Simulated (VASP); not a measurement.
Input of a VASP 6.6.1 run:

POSCAR

```
MgBr2
1.0
    3.8100000000      0.0000000000      0.0000000000
   -1.9050000000      3.2995567884      0.0000000000
    0.0000000000      0.0000000000      6.2600000000
Br Mg
2 1
Direct
    0.6666666667      0.3333333333      0.7500000000
    0.3333333333      0.6666666667      0.2500000000
    0.0000000000      0.0000000000      0.0000000000
```

The input INCAR.step1:

```
SYSTEM = MgBr2
  ALGO = Normal
  EDIFF = 1E-8
  ENCUT = 500
  GGA = PE
  ISMEAR = 0
  LASPH = .TRUE.
  LCHARG = .FALSE.
  LREAL = .FALSE.
  LWAVE = .TRUE.
  NELM = 100
  PREC = Accurate
  SIGMA = 0.01
```

The input INCAR.step2:

```
SYSTEM = MgBr2
  ALGO = Exact
  EDIFF = 1E-8
  ENCUT = 500
  GGA = PE
  ISMEAR = 0
  ISTART = 1
  LASPH = .TRUE.
  LCHARG = .FALSE.
  LOPTICS = .TRUE.
  LREAL = .FALSE.
  LWAVE = .TRUE.
  NBANDS = 242
  NELM = 1
  PREC = Accurate
  SIGMA = 0.01
```

INCAR.step3

```
SYSTEM = MgBr2
  ALGO = EVGW
  EDIFF = 1E-8
  ENCUT = 500
  ENCUTGW = 120
  GGA = PE
  ISMEAR = 0
  ISTART = 1
  LASPH = .TRUE.
  LCHARG = .FALSE.
  LREAL = .FALSE.
  LWAVE = .FALSE.
  NBANDS = 242
  NBANDSGW = 16
  NELMGW = 4
  NOMEGA = 48
  PREC = Accurate
  PRECFOCK = Fast
  SIGMA = 0.01
```

Contents of KPOINTS:

```
k-points
0
G
  3 3 2
  0 0 0
```

Potentials or basis: VASP PAW PBE potentials, release 64 (Br_GW, Mg_GW).

Command:

```bash
$ cat potpaw_PBE.64/Br_GW/POTCAR potpaw_PBE.64/Mg_GW/POTCAR > POTCAR
$ cp INCAR.step1 INCAR
$ mpirun -np 1 vasp_std > vasp.out
$ cp INCAR.step2 INCAR
$ mpirun -np 1 vasp_std > vasp.out
$ cp INCAR.step3 INCAR
$ mpirun -np 1 vasp_std > vasp.out
```

Task: Predict the quasiparticle gap.

Result: 7.22 eV.

Task: Predict the least direct quasiparticle gap.

Result: 7.22 eV.

Task: Predict the band gap on the k mesh, mean-field level.

Result: 4.23 eV, direct.

Quasiparticle gap after each update of the energies (eV): 6.35, 7.00, 7.18, 7.22

Caveat: the k mesh is coarse (spacing up to 0.63 Å⁻¹), so the values aren't converged; bands, screening cutoff and mesh are small and nothing is extrapolated, so the quasiparticle values aren't converged.

Timing: the VASP run behind this (3 atoms in its input) took 8.2 min (wall time) on one MPI rank of Intel Xeon Platinum 8259CL (Skylake/Cascade Lake). The host was shared, so the time is rough.
